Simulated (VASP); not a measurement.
# Si30B (a cell with a defect) in VASP: further runs, part 2 of 3

VASP 6.6.1. Earlier steps stand in the parts before.

## (4) Single point, PBE, collinear spin

The input, INCAR:

```
SYSTEM = Si30B
ALGO     = Normal         ! electronic algorithm
EDIFF    = 1E-6           ! SCF threshold, eV
ENCUT    = 420            ! plane-wave cutoff, eV
GGA      = PE             ! functional
GGA_COMPAT= .False.      
ISIF     = 2              ! what is computed and relaxed
ISMEAR   = -1             ! smearing method
ISPIN    = 2              ! spin polarisation
LASPH    = .True.         ! aspherical terms in the spheres
LCHARG   = .True.         ! write CHGCAR
LELF     = .True.         ! ELF
LORBIT   = 11             ! projections on sites
LREAL    = Auto         
LVHAR    = .True.       
LWAVE    = .False.        ! write WAVECAR
MAGMOM   = 0.02 0.02 0 0 0 0.02 0.02 0.02 0 0 0.02 0 0 0 0 0 0.15 0 0 0.01 0.01 0.15 0.15 0 0.01 0.01 0.01 0 0 0.01 -0.08 ! initial moments
NBANDS   = 86             ! bands
NELECT   = 125.0        
NELM     = 200            ! most SCF steps
NUPDOWN  = 1.0            ! fixed moment
PREC     = Accurate       ! precision mode
SIGMA    = 0.01           ! smearing width, eV
```

The input, KPOINTS:

```
k-points
0
Gamma
  1 1 1
  0 0 0
```

The input, POSCAR:

```
Si30B
1.0
   -5.4697269702      5.4697269702      5.4697269702
    5.4697269702     -5.4697269702      5.4697269702
    5.4697269702      5.4697269702     -5.4697269702
Si B
30 1
Direct
   -0.0024701295      0.0029628175      0.2470329450
   -0.0025550822      0.2471801867      0.0027539401
    0.0006554835      0.5000611083      0.7488673035
    0.0007099566      0.7490183235      0.5000085651
    0.2479904453     -0.0006654934     -0.0009220975
    0.2504079276      0.2562186350      0.7530304574
    0.2505698476      0.7530837818      0.2556743965
    0.4946778250     -0.0028066457      0.7440531416
    0.5041817218      0.2744886879      0.4998094408
    0.5046118934      0.5000655813      0.2744314346
    0.4942008974      0.7438199794     -0.0032697935
    0.7487370143      0.0008258197      0.4998415204
    0.7516132220      0.2510877713      0.2509193491
    0.7482998014      0.5000596785      0.0003101812
    0.7296755653      0.7256265463      0.7253570636
    0.0001919706      0.0008399930      0.5000833194
    0.0081123301      0.2618824644      0.2617169560
   -0.0001857881      0.5001636757      0.0006497861
   -0.0052043305      0.7487139233      0.7486058546
    0.2534153935      0.0084384083      0.2546241369
    0.2535036975      0.2549580540      0.0084460194
    0.2459677116      0.4999703295      0.7369507417
    0.2463340228      0.7382241396      0.4998137350
    0.4993525265     -0.0008178140     -0.0008492348
    0.4982722719      0.2534013968      0.7448762916
    0.4987899939      0.7451937925      0.2535066683
    0.7451330763     -0.0082626393      0.7462964145
    0.7461852772      0.2514192183      0.4998997048
    0.7464945762      0.5001197635      0.2511154139
    0.7449716784      0.7467430360     -0.0084326958
    0.5636488111      0.5000360400      0.4998808611
```

Potentials or basis: VASP PAW PBE potentials, release 64 (Si, B).

The run is started by

```bash
$ cat potpaw_PBE.64/Si/POTCAR potpaw_PBE.64/B/POTCAR > POTCAR
$ mpirun -np 1 vasp_gam > vasp.out
```

OUTCAR:

```text
SYSTEM = Si30B
   EDIFF = 1E-6
   ENCUT = 420
   GGA = PE
   ISIF = 2
   ISMEAR = -1
   ISPIN = 2
   LASPH = .True.
   LORBIT = 11
   LREAL = Auto
   NELECT = 125.0
   NELM = 200
   NUPDOWN = 1.0
   PREC = Accurate

 ion  position               nearest neighbor table
   1  0.998  0.003  0.247-  17 2.38  20 2.38  16 2.40  30 2.41
   2  0.997  0.247  0.003-  17 2.38  21 2.38  18 2.40  27 2.41
   3  0.001  0.500  0.749-  22 2.36  28 2.38  19 2.38  18 2.39
   4  0.001  0.749  0.500-  23 2.36  29 2.38  19 2.38  16 2.39
   5  0.248  0.999  0.999-  21 2.38  20 2.38  24 2.38  19 2.38
   6  0.250  0.256  0.753-  22 2.38  25 2.38  16 2.40  21 2.41
[... 8 lines left out ...]
  15  0.730  0.726  0.725-  31 2.02  19 2.37  27 2.41  30 2.41
  16  0.000  0.001  0.500-  12 2.38   4 2.39   6 2.40   1 2.40
  17  0.008  0.262  0.262-  13 2.36   1 2.38   2 2.38
  18  1.000  0.500  0.001-  14 2.38   3 2.39   2 2.40   7 2.40
  19  0.995  0.749  0.749-  15 2.37   4 2.38   3 2.38   5 2.38
  20  0.253  0.008  0.255-   5 2.38   1 2.38   9 2.41   7 2.41
  21  0.254  0.255  0.008-   5 2.38   2 2.38  10 2.41   6 2.41
  22  0.246  0.500  0.737-   3 2.36   6 2.38  11 2.38
  23  0.246  0.738  0.500-   4 2.36   7 2.38   8 2.38
  24  0.499  0.999  0.999-   5 2.38  13 2.39  11 2.40   8 2.40
  25  0.498  0.253  0.745-  14 2.38   6 2.38   9 2.41   8 2.41
  26  0.499  0.745  0.254-  12 2.38   7 2.38  10 2.41  11 2.41
  27  0.745  0.992  0.746-  12 2.38   8 2.38  15 2.41   2 2.41
  28  0.746  0.251  0.500-   9 2.37  13 2.38   3 2.38  12 2.38
  29  0.746  0.500  0.251-  10 2.37   4 2.38  13 2.38  14 2.38
  30  0.745  0.747  0.992-  14 2.38  11 2.38  15 2.41   1 2.41
  31  0.564  0.500  0.500-  10 2.02   9 2.02  15 2.02

  LATTYP: Found a body centered cubic cell.
 ALAT       =    10.9394539404

  Lattice vectors:

 A1 = (  -5.4697269702,   5.4697269702,   5.4697269702)
 A2 = (   5.4697269702,  -5.4697269702,   5.4697269702)
 A3 = (   5.4697269702,   5.4697269702,  -5.4697269702)

Analysis of symmetry for initial positions (statically):
=====================================================================
 Subroutine PRICEL returns:
 Original cell was already a primitive cell.

 Routine SETGRP: Setting up the symmetry group for a
 body centered cubic supercell.

 Subroutine GETGRP returns: Found  1 space group operations
 (whereof  1 operations were pure point group operations)
 out of a pool of 48 trial point group operations.

The static configuration has the point symmetry C_1 .

Analysis of symmetry for dynamics (positions and initial velocities):
=====================================================================
 Subroutine PRICEL returns:
 Original cell was already a primitive cell.

 Routine SETGRP: Setting up the symmetry group for a
 body centered cubic supercell.

 Subroutine GETGRP returns: Found  1 space group operations
 (whereof  1 operations were pure point group operations)
 out of a pool of 48 trial point group operations.

The dynamic configuration has the point symmetry C_1 .

Analysis of structural, dynamic, and magnetic symmetry:
=====================================================================
 Subroutine PRICEL returns:
 Original cell was already a primitive cell.

 Routine SETGRP: Setting up the symmetry group for a
 body centered cubic supercell.

 Subroutine GETGRP returns: Found  1 space group operations
 (whereof  1 operations were pure point group operations)
 out of a pool of 48 trial point group operations.

The overall configuration has the point symmetry C_1 .

 Subroutine INISYM returns: Found  1 space group operations
[... 146 lines left out ...]
   ISMEAR =    -1;   SIGMA  =   0.01  broadening in eV -4-tet -1-fermi 0-gaus
   EFERMI_NEDOS =   21; number of points for ismear=-14 and -15
   IALGO  =     38    algorithm
   IMIX   =      4    mixing-type and parameters
     AMIX     =   0.40;   BMIX     =  1.00
     AMIX_MAG =   1.60;   BMIX_MAG =  1.00
  volume/ion in A,a.u.               =      21.12       142.49
  Fermi-wavevector in a.u.,A,eV,Ry     =   0.942741  1.781523 12.092329  0.888761
  Thomas-Fermi vector in A             =   2.070380
   LORBIT       =     11    0 simple, 1 ext, 2 COOP (PROOUT), +10 PAW based schemes
   GGA     = PE    functional components
   LHFCALC =     F    Hartree Fock is set to
   AEXX    =    0.0000 exact exchange contribution
   IVDW    =     0    specifies the selected vdW correction
   LEPSILON=     F    determine dielectric tensor
   LRPA    =     F    only Hartree local field effects (RPA)
 spin polarized calculation
  energy-cutoff  :      420.00
  volume of cell :      654.57
 maximum number of plane-waves:      6420
 NGX is ok and might be reduce to    64
   NGX = 31   NGY = 31   NGZ = 31

 number of electron     124.9999998 magnetization       0.9999978

 Free energy of the ion-electron system (eV)
  ---------------------------------------------------
  ext. energy  EPLUGINS =         0.00000000
  ---------------------------------------------------
  free energy    TOTEN  =      -150.74165918 eV

  energy without entropy =     -150.74162385  energy(sigma->0) =     -150.74164152

 E-fermi :   5.8613     XC(G=0):  -9.1975

 val. band max:        5.7595870340   @ k =   0.0000   0.0000   0.0000
 cond. band min:       5.9503825009   @ k =   0.0000   0.0000   0.0000
 fundamental gap:      0.1907954669
 Fermi energy:         5.8537355807

 spin component 1

 k-point     1 :       0.0000    0.0000    0.0000
  band No.  band energies     occupation
      1      -6.5564      1.00000
      2      -4.7368      1.00000
      3      -4.7073      1.00000
      4      -4.7063      1.00000
      5      -4.6489      1.00000
      6      -4.6472      1.00000
[... 66 lines left out ...]
     73       7.5599      0.00000
     74       7.5658      0.00000
 Fermi energy:         5.8612531538

 spin component 2

 k-point     1 :       0.0000    0.0000    0.0000
  band No.  band energies     occupation
      1      -6.5390      1.00000
      2      -4.7583      1.00000
      3      -4.6810      1.00000
      4      -4.6802      1.00000
      5      -4.6358      1.00000
      6      -4.6339      1.00000
[... 66 lines left out ...]
     73       7.5447      0.00000
     74       7.5619      0.00000
 [bands above 74 left out]

------------------------ aborting loop because EDIFF is reached ----------------------------------------

  FORCE on cell =-STRESS in cart. coord.  units (eV):
  Direction    XX          YY          ZZ          XY          YZ          ZX
  --------------------------------------------------------------------------------------
  -------------------------------------------------------------------------------------
  Total       11.1485425     11.1207145     11.1519800     -3.3158031      3.3065768     -3.3348057
  in kB       27.2880021     27.2198882     27.2964159     -8.1160063      8.0934234     -8.1625186
  external PRESSURE =      27.2681021 kB  Pullay stress =       0.0000000 kB

 VOLUME and BASIS-vectors are now :
 -----------------------------------------------------------------------------
  energy-cutoff  :      420.00
  volume of cell :      654.57
      direct lattice vectors                 reciprocal lattice vectors
    -5.469726970  5.469726970  5.469726970     0.000000000  0.091412241  0.091412241
     5.469726970 -5.469726970  5.469726970     0.091412241  0.000000000  0.091412241
     5.469726970  5.469726970 -5.469726970     0.091412241  0.091412241  0.000000000

 POSITION                                       TOTAL-FORCE (eV/Angst)
 -----------------------------------------------------------------------------------
     -4.08881      6.79121      4.12122        -0.056666      0.249334     -0.068856
     -4.08868      4.11881      6.79270        -0.053924     -0.063050      0.239636
      6.82771      1.36449     -1.35732         0.038715     -0.077006     -0.038766
      6.82795     -1.35813      1.36590         0.029194     -0.036080     -0.085234
      9.57433      1.35504      1.35784         0.019870      0.052855      0.047462
      4.15065      4.08709     -1.34776        -0.249050      0.051209     -0.068287
[... 23 lines left out ...]
      5.43329      5.41391      2.73567         0.055562     -0.238378     -0.010715
      2.38627      3.08216      3.08385        -0.083477      0.101482      0.087328
 -----------------------------------------------------------------------------------
    total drift:                               -0.002998      0.002348     -0.000076

  FREE ENERGIE OF THE ION-ELECTRON SYSTEM (eV)
  ---------------------------------------------------
  free  energy   TOTEN  =      -150.7416591820 eV

  energy  without entropy=     -150.7416238508  energy(sigma->0) =     -150.74164152

 total charge

# of ion       s       p       d       tot
------------------------------------------
    1        0.745   0.930   0.000   1.675
    2        0.745   0.929   0.000   1.674
    3        0.744   0.944   0.000   1.688
    4        0.744   0.944   0.000   1.688
    5        0.753   0.939   0.000   1.692
    6        0.745   0.929   0.000   1.674
[... 23 lines left out ...]
   30        0.743   0.931   0.000   1.674
   31        0.685   1.102   0.000   1.787
--------------------------------------------------
tot         23.197  28.901   0.000  52.098

 magnetization (x)

# of ion       s       p       d       tot
------------------------------------------
    1       -0.003   0.019   0.000   0.016
    2       -0.003   0.019   0.000   0.016
    3       -0.001   0.000   0.000  -0.000
    4       -0.001   0.000   0.000  -0.001
    5       -0.009   0.005   0.000  -0.004
    6       -0.003   0.019   0.000   0.016
[... 23 lines left out ...]
   30        0.000   0.008   0.000   0.009
   31       -0.011  -0.072   0.000  -0.082
--------------------------------------------------
tot          0.052   0.446   0.000   0.499
```

Run time: 4 min. Hardware: 1 thread of Intel Xeon 8481C, shared host; peak memory 0.71 GiB.

What came out:

| Quantity | Value |
| --- | --- |
| Free energy | -150.7417 eV |
| Largest force | 0.270 eV/Å |
| Net moment | 1.00 μB per cell |
| Site moments | Si +0.02, -0.00, +0.01, +0.00, +0.14 (each value once); B -0.08 μB |
| Valence electrons inside the program's atomic spheres | Si 1.68, 1.67, 1.69, 1.66 (each value once); B 1.79 |

Forces in eV/Å, atoms in the order of the input:
```
Si  -0.057  0.249 -0.069
Si  -0.054 -0.063  0.240
Si   0.039 -0.077 -0.039
Si   0.029 -0.036 -0.085
Si   0.020  0.053  0.047
Si  -0.249  0.051 -0.068
Si  -0.238 -0.068  0.050
Si   0.068  0.250  0.052
Si   0.086 -0.087 -0.215
Si   0.085 -0.207 -0.086
Si   0.068  0.053  0.249
Si  -0.051  0.055 -0.017
Si   0.083 -0.030 -0.029
Si  -0.052 -0.003  0.056
Si   0.212 -0.082 -0.085
Si   0.015 -0.010  0.242
Si   0.220  0.094  0.097
Si   0.003  0.250 -0.007
Si  -0.209  0.043  0.044
Si   0.225 -0.007 -0.056
Si   0.239 -0.068  0.005
Si  -0.108 -0.222  0.110
Si  -0.096  0.097 -0.215
Si  -0.237 -0.012 -0.015
Si   0.011 -0.235 -0.056
Si   0.000 -0.073 -0.244
Si   0.059 -0.012 -0.227
Si  -0.042  0.043  0.207
Si  -0.041  0.191  0.037
Si   0.056 -0.238 -0.011
B   -0.083  0.101  0.087
```

Caveat: the k points lie up to 0.81 Å⁻¹ apart, too coarse for converged energies, forces and pressures; the cell carries a net charge on a neutralising background, which shifts energy and pressure; the cell is charged against a uniform background, so pressure and absolute levels hang on convention; the total moment is fixed, so each spin has its own Fermi level and the state may be an excited one.

## (5) Single point, r2SCAN

The input, POSCAR:

```
Si30B
1.0
   -5.4697269702      5.4697269702      5.4697269702
    5.4697269702     -5.4697269702      5.4697269702
    5.4697269702      5.4697269702     -5.4697269702
Si B
30 1
Direct
    0.0003049654     -0.0006977299      0.2490007863
    0.0001873800      0.2490785831     -0.0011072440
   -0.0038770280      0.5002198651      0.7478749013
   -0.0037331280      0.7480214675      0.4999456312
    0.2473136452     -0.0010264644     -0.0010664150
    0.2512959389      0.2501303314      0.7510323159
    0.2512386645      0.7511893640      0.2501199067
    0.5010003832      0.0009371440      0.7497500045
    0.5017373999      0.2730716649      0.5000044275
    0.5016454427      0.5001680039      0.2729071890
    0.5014386007      0.7503500417      0.0012386276
    0.7484973944      0.0012780015      0.5000568721
    0.7483050695      0.2522774790      0.2520556777
    0.7483939834      0.5001065351      0.0011124880
    0.7287182255      0.7272501815      0.7270681818
   -0.0006941970      0.0015214479      0.4999775132
   -0.0123450195      0.2407386577      0.2403981782
   -0.0007238481      0.5001689226      0.0013797562
   -0.0044443554      0.7493040291      0.7490247185
    0.2550650068      0.0094257059      0.2548455727
    0.2550318525      0.2548448741      0.0092903241
    0.2473144705      0.5002955370      0.7603655518
    0.2470499495      0.7589184287      0.4998672279
    0.4979020955     -0.0011675732     -0.0014243839
    0.5002883710      0.2546163487      0.7452181520
    0.5002701585      0.7454671418      0.2546370110
    0.7456582346     -0.0091405983      0.7454674471
    0.7465499525      0.2510293514      0.4999550540
    0.7464538762      0.5001619917      0.2509363306
    0.7458315751      0.7456661489     -0.0092411405
    0.5544399929      0.5001498129      0.4999927848
```

The input, INCAR.step1:

```
PREC = Accurate
ENCUT = 460
ISMEAR = -1
SIGMA = 0.01
LREAL = Auto
LASPH = True
NELM = 120
NBANDS = 82
NELECT = 122.0
GGA = PE
ALGO = Normal
EDIFF = 1E-5
LWAVE = True
LCHARG = False
GGA_COMPAT = False
```

The input, INCAR.step2:

```
PREC = Accurate
ENCUT = 460
EDIFF = 1E-6
ISMEAR = -1
SIGMA = 0.01
LREAL = Auto
LASPH = True
NELM = 120
ALGO = Normal
ISIF = 2
LWAVE = False
LCHARG = True
METAGGA = R2SCAN
LMIXTAU = True
LELF = True
LVHAR = True
NBANDS = 82
NELECT = 122.0
ISTART = 1
GGA_COMPAT = False
```

The input, KPOINTS:

```
Automatic mesh
0
Gamma
  1 1 1
  0.25 0.25 0.25
```

The run is started by

```bash
$ cat potpaw_PBE.64/Si/POTCAR potpaw_PBE.64/B/POTCAR > POTCAR
$ cp INCAR.step1 INCAR
$ mpirun -np 1 vasp_std > vasp.out
$ cp INCAR.step2 INCAR
$ mpirun -np 1 vasp_std > vasp.out
```

Wall time 9.6 min (1 thread of Intel Xeon 8481C, shared host); peak memory 0.76 GiB.

It converged, with:

* Free energy: -269.7491 eV
* Largest force: 0.132 eV/Å

Forces on the atoms (eV/Å):
```
Si   0.016  0.006  0.027
Si   0.017  0.029  0.006
Si  -0.011 -0.002  0.010
Si  -0.013  0.012 -0.005
Si   0.010  0.001  0.004
Si  -0.004 -0.013  0.025
Si  -0.007  0.030 -0.017
Si  -0.029  0.007 -0.015
Si  -0.074  0.075 -0.079
Si  -0.074 -0.077  0.072
Si  -0.029 -0.014  0.003
Si  -0.002  0.002 -0.010
Si   0.007  0.013  0.011
Si  -0.001 -0.008  0.004
Si   0.078  0.075  0.074
Si  -0.012  0.011 -0.007
Si  -0.045 -0.056 -0.055
Si  -0.012 -0.006  0.012
Si  -0.017 -0.002 -0.006
Si   0.002 -0.030 -0.004
Si   0.004 -0.008 -0.029
Si   0.053  0.036 -0.052
Si   0.062 -0.060  0.047
Si   0.005  0.013  0.008
Si   0.027 -0.005 -0.005
Si   0.026 -0.007 -0.002
Si   0.005 -0.028 -0.002
Si   0.005 -0.005  0.019
Si   0.004  0.018 -0.002
Si   0.007 -0.003 -0.030
B    0.002 -0.003 -0.001
```

Levels at points of the mesh, in eV from the Fermi level:
| k point | band 59 | band 60 | band 61 | band 62 | band 63 | band 64 |
| --- | --- | --- | --- | --- | --- | --- |
| (0.25, 0.25, 0.25) | -0.28 | -0.28 | -0.27 | 1.08 | 1.08 | 1.41 |

Caveat: the k points lie up to 0.81 Å⁻¹ apart, too coarse for converged energies, forces and pressures; the cell carries a net charge on a neutralising background, which shifts energy and pressure; the cell is charged against a uniform background, so pressure and absolute levels hang on convention; the PAW data sets were made with another functional, which shifts forces and pressure a little.

[end of part 2 of 3]
